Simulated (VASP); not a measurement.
# YCo5 (P6/mmm) in VASP: relaxation of cell and atoms with PBEsol+U

Aim: the relaxation of cell and atoms of YCo5 with PBEsol+U.

All numbers are computed with VASP 6.6.1; they aren't measurements. Logs are shortened: lines on timing, memory, paths and dates and some standing lists are left out, and cuts for length are marked.

### 1 The cell of the first run

The structure is hexagonal, space group P6/mmm (No. 191). Conventional cell: a = 4.942 Å, b = 4.942 Å, c = 3.976 Å, α = 90.00°, β = 90.00°, γ = 120.00°. Y (site symmetry 6/mmm) has 18 Co at 2.85 to 3.17 Å within 3.8 Å. Within 3.2 Å of Co (site symmetry -6m2) lie 9 Co at 2.45 to 2.85 Å and 3 Y at 2.85 Å. Within 3.2 Å of Co (site symmetry mmm) lie 8 Co at 2.45 to 2.47 Å and 4 Y at 3.17 Å.

### 2 Relaxation of cell and atoms, PBEsol+U, collinear spin, ferromagnetic start

INCAR reads:

```
SYSTEM = YCo5
PREC     = Accurate       ! precision mode
ENCUT    = 600            ! plane-wave cutoff, eV
EDIFF    = 1E-6           ! SCF threshold, eV
ISMEAR   = 0              ! smearing method
SIGMA    = 0.1            ! smearing width, eV
LREAL    = .False.        ! projectors in reciprocal space
LASPH    = .True.         ! aspherical terms in the spheres
NELM     = 150            ! most SCF steps
ALGO     = Fast           ! electronic algorithm
ISIF     = 3              ! what is computed and relaxed
LWAVE    = .False.        ! write WAVECAR
LCHARG   = .False.        ! write CHGCAR
ISPIN    = 2              ! spin polarisation
MAGMOM   = 0 3 3 3 3 3    ! initial moments
LORBIT   = 11             ! projections on sites
LMAXMIX  = 4              ! l up to which the mixer works
LDAU     = .True.         ! DFT+U
LDAUTYPE = 2            
LDAUL    = -1 2           ! shell
LDAUU    = 0 1.7          ! U, eV
LDAUJ    = 0 0          
LDAUPRINT= 1            
GGA      = PS             ! functional
IBRION   = 2              ! ionic algorithm
NSW      = 80             ! ionic steps
EDIFFG   = -0.005         ! ionic threshold
KPAR     = 4
```

KPOINTS reads:

```
Automatic mesh
0
Gamma
  9 9 8
  0 0 0
```

POSCAR reads:

```
YCo5
1.0
    4.9420000000      0.0000000000      0.0000000000
   -2.4710000000      4.2798975455      0.0000000000
    0.0000000000      0.0000000000      3.9760000000
Y Co
1 5
Direct
    0.0000000000      0.0000000000      0.0000000000
    0.3333333333      0.6666666667      0.0000000000
    0.6666666667      0.3333333333      0.0000000000
    0.5000000000      0.0000000000      0.5000000000
    0.5000000000      0.5000000000      0.5000000000
    0.0000000000      0.5000000000      0.5000000000
```

Potentials or basis: VASP PAW PBE potentials, release 64 (Y_sv, Co).

Command:

```
$ cat potpaw_PBE.64/Y_sv/POTCAR potpaw_PBE.64/Co/POTCAR > POTCAR
$ mpirun -np 4 vasp_std > vasp.out
```

OUTCAR:

```text
SYSTEM = YCo5
   PREC = Accurate
   ENCUT = 600
   EDIFF = 1E-6
   ISMEAR = 0
   LREAL = .False.
   LASPH = .True.
   NELM = 150
   ISIF = 3
   ISPIN = 2
   LORBIT = 11
   GGA = PS
   IBRION = 2
   NSW = 80
   EDIFFG = -0.005

 ion  position               nearest neighbor table
   1  0.000  0.000  0.000-   2 2.85   3 2.85   2 2.85   3 2.85   3 2.85   2 2.85   5 3.17   6 3.17
                             5 3.17   6 3.17   6 3.17   6 3.17   5 3.17   5 3.17   4 3.17   4 3.17
   2  0.333  0.667  0.000-   4 2.45   4 2.45   6 2.45   6 2.45   5 2.45   5 2.45   3 2.85   1 2.85
                             3 2.85   1 2.85   1 2.85   3 2.85
   3  0.667  0.333  0.000-   4 2.45   4 2.45   6 2.45   6 2.45   5 2.45   5 2.45   2 2.85   1 2.85
                             2 2.85   1 2.85   1 2.85   2 2.85
   4  0.500  0.000  0.500-   2 2.45   3 2.45   2 2.45   3 2.45   5 2.47   6 2.47   5 2.47   6 2.47
                             1 3.17   1 3.17   1 3.17   1 3.17
   5  0.500  0.500  0.500-   2 2.45   3 2.45   2 2.45   3 2.45   4 2.47   4 2.47   6 2.47   6 2.47
                             1 3.17   1 3.17   1 3.17   1 3.17
   6  0.000  0.500  0.500-   2 2.45   3 2.45   2 2.45   3 2.45   4 2.47   4 2.47   5 2.47   5 2.47
                             1 3.17   1 3.17   1 3.17   1 3.17

  LATTYP: Found a hexagonal cell.
 ALAT       =     4.9420000000
 C/A-ratio  =     0.8045325779

  Lattice vectors:

 A1 = (   4.9420000000,   0.0000000000,   0.0000000000)
 A2 = (  -2.4710000000,   4.2798975455,   0.0000000000)
 A3 = (   0.0000000000,   0.0000000000,   3.9760000000)

Analysis of symmetry for initial positions (statically):
=====================================================================
 Subroutine PRICEL returns:
 Original cell was already a primitive cell.

 Routine SETGRP: Setting up the symmetry group for a
 hexagonal supercell.

 Subroutine GETGRP returns: Found 24 space group operations
 (whereof 24 operations were pure point group operations)
 out of a pool of 24 trial point group operations.

The static configuration has the point symmetry D_6h.

Analysis of symmetry for dynamics (positions and initial velocities):
=====================================================================
 Subroutine PRICEL returns:
 Original cell was already a primitive cell.

 Routine SETGRP: Setting up the symmetry group for a
 hexagonal supercell.

 Subroutine GETGRP returns: Found 24 space group operations
 (whereof 24 operations were pure point group operations)
 out of a pool of 24 trial point group operations.

The dynamic configuration has the point symmetry D_6h.

Analysis of structural, dynamic, and magnetic symmetry:
=====================================================================
 Subroutine PRICEL returns:
 Original cell was already a primitive cell.

 Routine SETGRP: Setting up the symmetry group for a
 hexagonal supercell.

 Subroutine GETGRP returns: Found 24 space group operations
 (whereof 24 operations were pure point group operations)
 out of a pool of 24 trial point group operations.

The overall configuration has the point symmetry D_6h.

 Subroutine INISYM returns: Found 24 space group operations
 (whereof 24 operations are pure point group operations),
 and found     1 'primitive' translations

----------------------------------------------------------------------------------------

                                     Primitive cell

  volume of cell :      84.0974

  direct lattice vectors                    reciprocal lattice vectors
     4.942000000  0.000000000  0.000000000     0.202347228  0.116825226  0.000000000
    -2.471000000  4.279897545  0.000000000     0.000000000  0.233650453  0.000000000
[... 86 lines left out ...]
   ICHARG =      2    charge: 1-file 2-atom 10-const
   ISPIN  =      2    spin polarized calculation?
   LNONCOLLINEAR =      F non collinear calculations
   LSORBIT =      F    spin-orbit coupling
   LASPH  =      T    aspherical Exc in radial PAW
   ENCUT  =  600.0 eV  44.10 Ry    6.64 a.u.   9.87  9.87  7.94*2*pi/ulx,y,z
   NELM   =    150;   NELMIN=  2; NELMDL= -5     # of ELM steps
   EDIFF  = 0.1E-05   stopping-criterion for ELM
   LREAL  =      F    real-space projection
   EDIFFG = -.5E-02   stopping-criterion for IOM
   NSW    =     80    number of steps for IOM
   IBRION =      2    ionic relax: 0-MD 1-quasi-New 2-CG
   NFREE  =      1    steps in history (QN), initial steepest desc. (CG)
   ISIF   =      3    stress and relaxation
   ISYM   =      2    0-nonsym 1-usesym 2-fastsym
   POTIM  = 0.5000    time-step for ionic-motion
   TEBEG  =    0.0;   TEEND  =   0.0 temperature during run
   PSTRESS=    0.0 pullay stress
   NELECT =      56.0000    total number of electrons
   NUPDOWN=      -1.0000    fix difference up-down
   EMIN   =  10.00;   EMAX   =-10.00  energy-range for DOS
   EFERMI =   0.00;   METHOD = LEGACY
   ISMEAR =     0;   SIGMA  =   0.10  broadening in eV -4-tet -1-fermi 0-gaus
   EFERMI_NEDOS =   21; number of points for ismear=-14 and -15
   IALGO  =     68    algorithm
   IMIX   =      4    mixing-type and parameters
     AMIX     =   0.40;   BMIX     =  1.00
     AMIX_MAG =   1.60;   BMIX_MAG =  1.00
  volume/ion in A,a.u.               =      14.02        94.59
  Fermi-wavevector in a.u.,A,eV,Ry     =   1.429585  2.701524 27.806411  2.043714
  Thomas-Fermi vector in A             =   2.549523
   LORBIT       =     11    0 simple, 1 ext, 2 COOP (PROOUT), +10 PAW based schemes
 LDA+U is selected, type is set to LDAUTYPE =  2
   angular momentum for each species LDAUL =    -1    2
   U (eV)           for each species LDAUU =   0.0  1.7
   J (eV)           for each species LDAUJ =   0.0  0.0
   GGA     = PS    functional components
   LHFCALC =     F    Hartree Fock is set to
   AEXX    =    0.0000 exact exchange contribution
   IVDW    =     0    specifies the selected vdW correction
   LEPSILON=     F    determine dielectric tensor
   LRPA    =     F    only Hartree local field effects (RPA)
 conjugate gradient relaxation of ions
 spin polarized calculation
 RMM-DIIS sequential band-by-band and
 Gauss-broadening in eV      SIGMA  =   0.10
  energy-cutoff  :      600.00
  volume of cell :       84.10
 maximum number of plane-waves:      2838
 NGX is ok and might be reduce to    40
   NGX = 19   NGY = 19   NGZ = 15

--------------------------------------- Ionic step        1  -------------------------------------------

 number of electron      55.9999980 magnetization      11.0859571

 number of electron      55.9999977 magnetization       7.7752068

 Free energy of the ion-electron system (eV)
  ---------------------------------------------------
  ext. energy  EPLUGINS =         0.00000000
  ---------------------------------------------------
  free energy    TOTEN  =       -38.81778586 eV

  energy without entropy =      -38.77349876  energy(sigma->0) =      -38.79564231

------------------------ aborting loop because EDIFF is reached ----------------------------------------

  FORCE on cell =-STRESS in cart. coord.  units (eV):
  Direction    XX          YY          ZZ          XY          YZ          ZX
  --------------------------------------------------------------------------------------
  -------------------------------------------------------------------------------------
  Total       -3.9361443     -3.9361443     -5.2891343      0.0000000     -0.0000000      0.0000000
  in kB      -74.9892663    -74.9892663   -100.7656906      0.0000000     -0.0000000      0.0000000
  external PRESSURE =     -83.5814078 kB  Pullay stress =       0.0000000 kB
[... 101 lines left out ...]
  FREE ENERGIE OF THE ION-ELECTRON SYSTEM (eV)
  ---------------------------------------------------
  free  energy   TOTEN  =       -38.9570140584 eV

  energy  without entropy=      -38.9135656252  energy(sigma->0) =      -38.93528984

[... ionic steps 4 to 16 ...]

--------------------------------------- Ionic step       17  -------------------------------------------

 number of electron      56.0000012 magnetization       7.6006644

------------------------ aborting loop because EDIFF is reached ----------------------------------------
[... 240 lines left out ...]
--------------------------------------- Ionic step       19  -------------------------------------------

 number of electron      56.0000012 magnetization       7.6013348

 Free energy of the ion-electron system (eV)
  ---------------------------------------------------
  ext. energy  EPLUGINS =         0.00000000
  ---------------------------------------------------
  free energy    TOTEN  =       -38.95750708 eV

  energy without entropy =      -38.91409559  energy(sigma->0) =      -38.93580134

 E-fermi :   8.2710     XC(G=0): -12.6361

 val. band max:        8.2704082006   @ k =   0.2222   0.0000   0.5000
 cond. band min:       8.2718389052   @ k =   0.2222   0.2222   0.1250
 fundamental gap:      0.0014307046
 Fermi energy:         8.2709730675

 spin component 1

 k-point     1 :       0.0000    0.0000    0.0000
  band No.  band energies     occupation
      1     -33.3467      1.00000
      2     -13.4522      1.00000
      3     -13.4522      1.00000
      4     -13.3791      1.00000
      5       0.1015      1.00000
      6       2.4311      1.00000
[... 2057 lines left out ...]
     39      14.9514      0.00000
     40      17.0175      0.00000

 [... further k-points ...]

 [bands above 40 left out]

------------------------ aborting loop because EDIFF is reached ----------------------------------------

  FORCE on cell =-STRESS in cart. coord.  units (eV):
  Direction    XX          YY          ZZ          XY          YZ          ZX
  --------------------------------------------------------------------------------------
  -------------------------------------------------------------------------------------
  Total        0.0118056      0.0118056      0.0283258      0.0000000      0.0000000     -0.0000000
  in kB        0.2387783      0.2387783      0.5729111      0.0000000      0.0000000     -0.0000000
  external PRESSURE =       0.3501559 kB  Pullay stress =       0.0000000 kB
[... 21 lines left out ...]
  FREE ENERGIE OF THE ION-ELECTRON SYSTEM (eV)
  ---------------------------------------------------
  free  energy   TOTEN  =       -38.9575070819 eV

  energy  without entropy=      -38.9140955888  energy(sigma->0) =      -38.93580134

 reached required accuracy - stopping structural energy minimisation

 total charge

# of ion       s       p       d       f       tot
--------------------------------------------------
    1        2.243   6.459   1.087   0.055   9.845
    2        0.529   0.499   7.326   0.000   8.354
    3        0.529   0.499   7.326   0.000   8.354
    4        0.531   0.512   7.287   0.000   8.330
    5        0.531   0.512   7.287   0.000   8.330
    6        0.531   0.512   7.287   0.000   8.330
--------------------------------------------------
tot          4.894   8.994  37.601   0.055  51.544

 magnetization (x)

# of ion       s       p       d       f       tot
--------------------------------------------------
    1       -0.016  -0.115  -0.285  -0.005  -0.421
    2        0.002  -0.061   1.680   0.000   1.621
    3        0.002  -0.061   1.680   0.000   1.621
    4       -0.008  -0.048   1.737   0.000   1.681
    5       -0.008  -0.048   1.737   0.000   1.681
    6       -0.008  -0.048   1.737   0.000   1.681
--------------------------------------------------
tot         -0.036  -0.381   8.285  -0.005   7.863
```

It took 26 min on 4 MPI ranks of Intel Xeon Platinum 8375C at 2.90GHz (Ice Lake), shared host; peak memory 0.56 GiB.

Results:

```
Free energy                                           : -38.9575 eV
Relaxed volume                                        : 13.20 Å³/atom
Relaxed cell                                          : a = 4.864 Å, b = 4.864 Å, c = 3.867 Å, α = 90.00°, β = 90.00°, γ = 120.00°
Space group after relaxing (to 0.1 Å)                 : P6/mmm (No. 191)
Energy gained by relaxing                             : 23.3 meV/atom
Ionic steps                                           : 19
Pressure after relaxing                               : 0.0 GPa
Net moment                                            : 7.60 μB per cell
Site moments                                          : Y -0.42; Co +1.62, +1.68 (each value once) μB
Valence electrons inside the program's atomic spheres : Y 9.85; Co 8.35, 8.33 (each value once)
```

Step by step:
```tsv
step	energy change (eV)	largest force (eV/Å)	pressure (GPa)	volume (Å³)
1	0.0000	0.0000	-8.36	84.10
2	-0.0479	0.0000	8.29	75.50
3	-0.1392	0.0000	-0.01	79.17
4	-0.1392	0.0000	-0.01	79.07
5	-0.1161	0.0000	4.03	77.28
6	-0.1390	0.0000	0.41	78.98
7	-0.1394	0.0000	-0.23	79.33
8	-0.1395	0.0000	-0.29	79.25
9	-0.1394	0.0000	-0.13	79.18
10	-0.1396	0.0000	0.02	79.17
11	-0.1397	0.0000	0.07	79.16
12	-0.1397	0.0000	0.14	79.16
13	-0.1397	0.0000	-0.10	79.29
14	-0.1397	0.0000	-0.14	79.22
15	-0.1397	0.0000	0.07	79.18
16	-0.1397	0.0000	0.10	79.19
17	-0.1397	0.0000	0.09	79.21
18	-0.1397	0.0000	0.07	79.21
19	-0.1397	0.0000	0.04	79.21
```

Final structure:
```cif
data_structure
_symmetry_space_group_name_H-M 'P 1'
_symmetry_Int_Tables_number 1
_cell_length_a 4.8636
_cell_length_b 4.8636
_cell_length_c 3.8668
_cell_angle_alpha 90.000
_cell_angle_beta 90.000
_cell_angle_gamma 120.000
_cell_volume 79.21
loop_
_atom_site_label
_atom_site_type_symbol
_atom_site_fract_x
_atom_site_fract_y
_atom_site_fract_z
_atom_site_occupancy
Y1 Y 0.00000 0.00000 0.00000 1
Co1 Co 0.33333 0.66667 0.00000 1
Co2 Co 0.66667 0.33333 0.00000 1
Co3 Co 0.50000 0.00000 0.50000 1
Co4 Co 0.50000 0.50000 0.50000 1
Co5 Co 0.00000 0.50000 0.50000 1
```

Eigenvalues of the final occupation matrices:
```csv
site,spin,trace,eigenvalues
site 2 d,1,4.52,0.90 0.90 0.91 0.91 0.91
site 2 d,2,2.84,0.53 0.55 0.55 0.60 0.60
site 3 d,1,4.52,0.90 0.90 0.91 0.91 0.91
site 3 d,2,2.84,0.53 0.55 0.55 0.60 0.60
site 4 d,1,4.53,0.89 0.90 0.90 0.91 0.92
site 4 d,2,2.79,0.36 0.47 0.60 0.65 0.72
site 5 d,1,4.53,0.89 0.90 0.90 0.91 0.92
site 5 d,2,2.79,0.36 0.47 0.60 0.65 0.72
site 6 d,1,4.53,0.89 0.90 0.90 0.91 0.92
site 6 d,2,2.79,0.36 0.47 0.60 0.65 0.72
```

Caveat: the PAW data sets were made with another functional, which shifts forces and pressure a little; the U is typed as a test and isn't derived for this compound. The state reached can hang on the start; a lower one may exist.
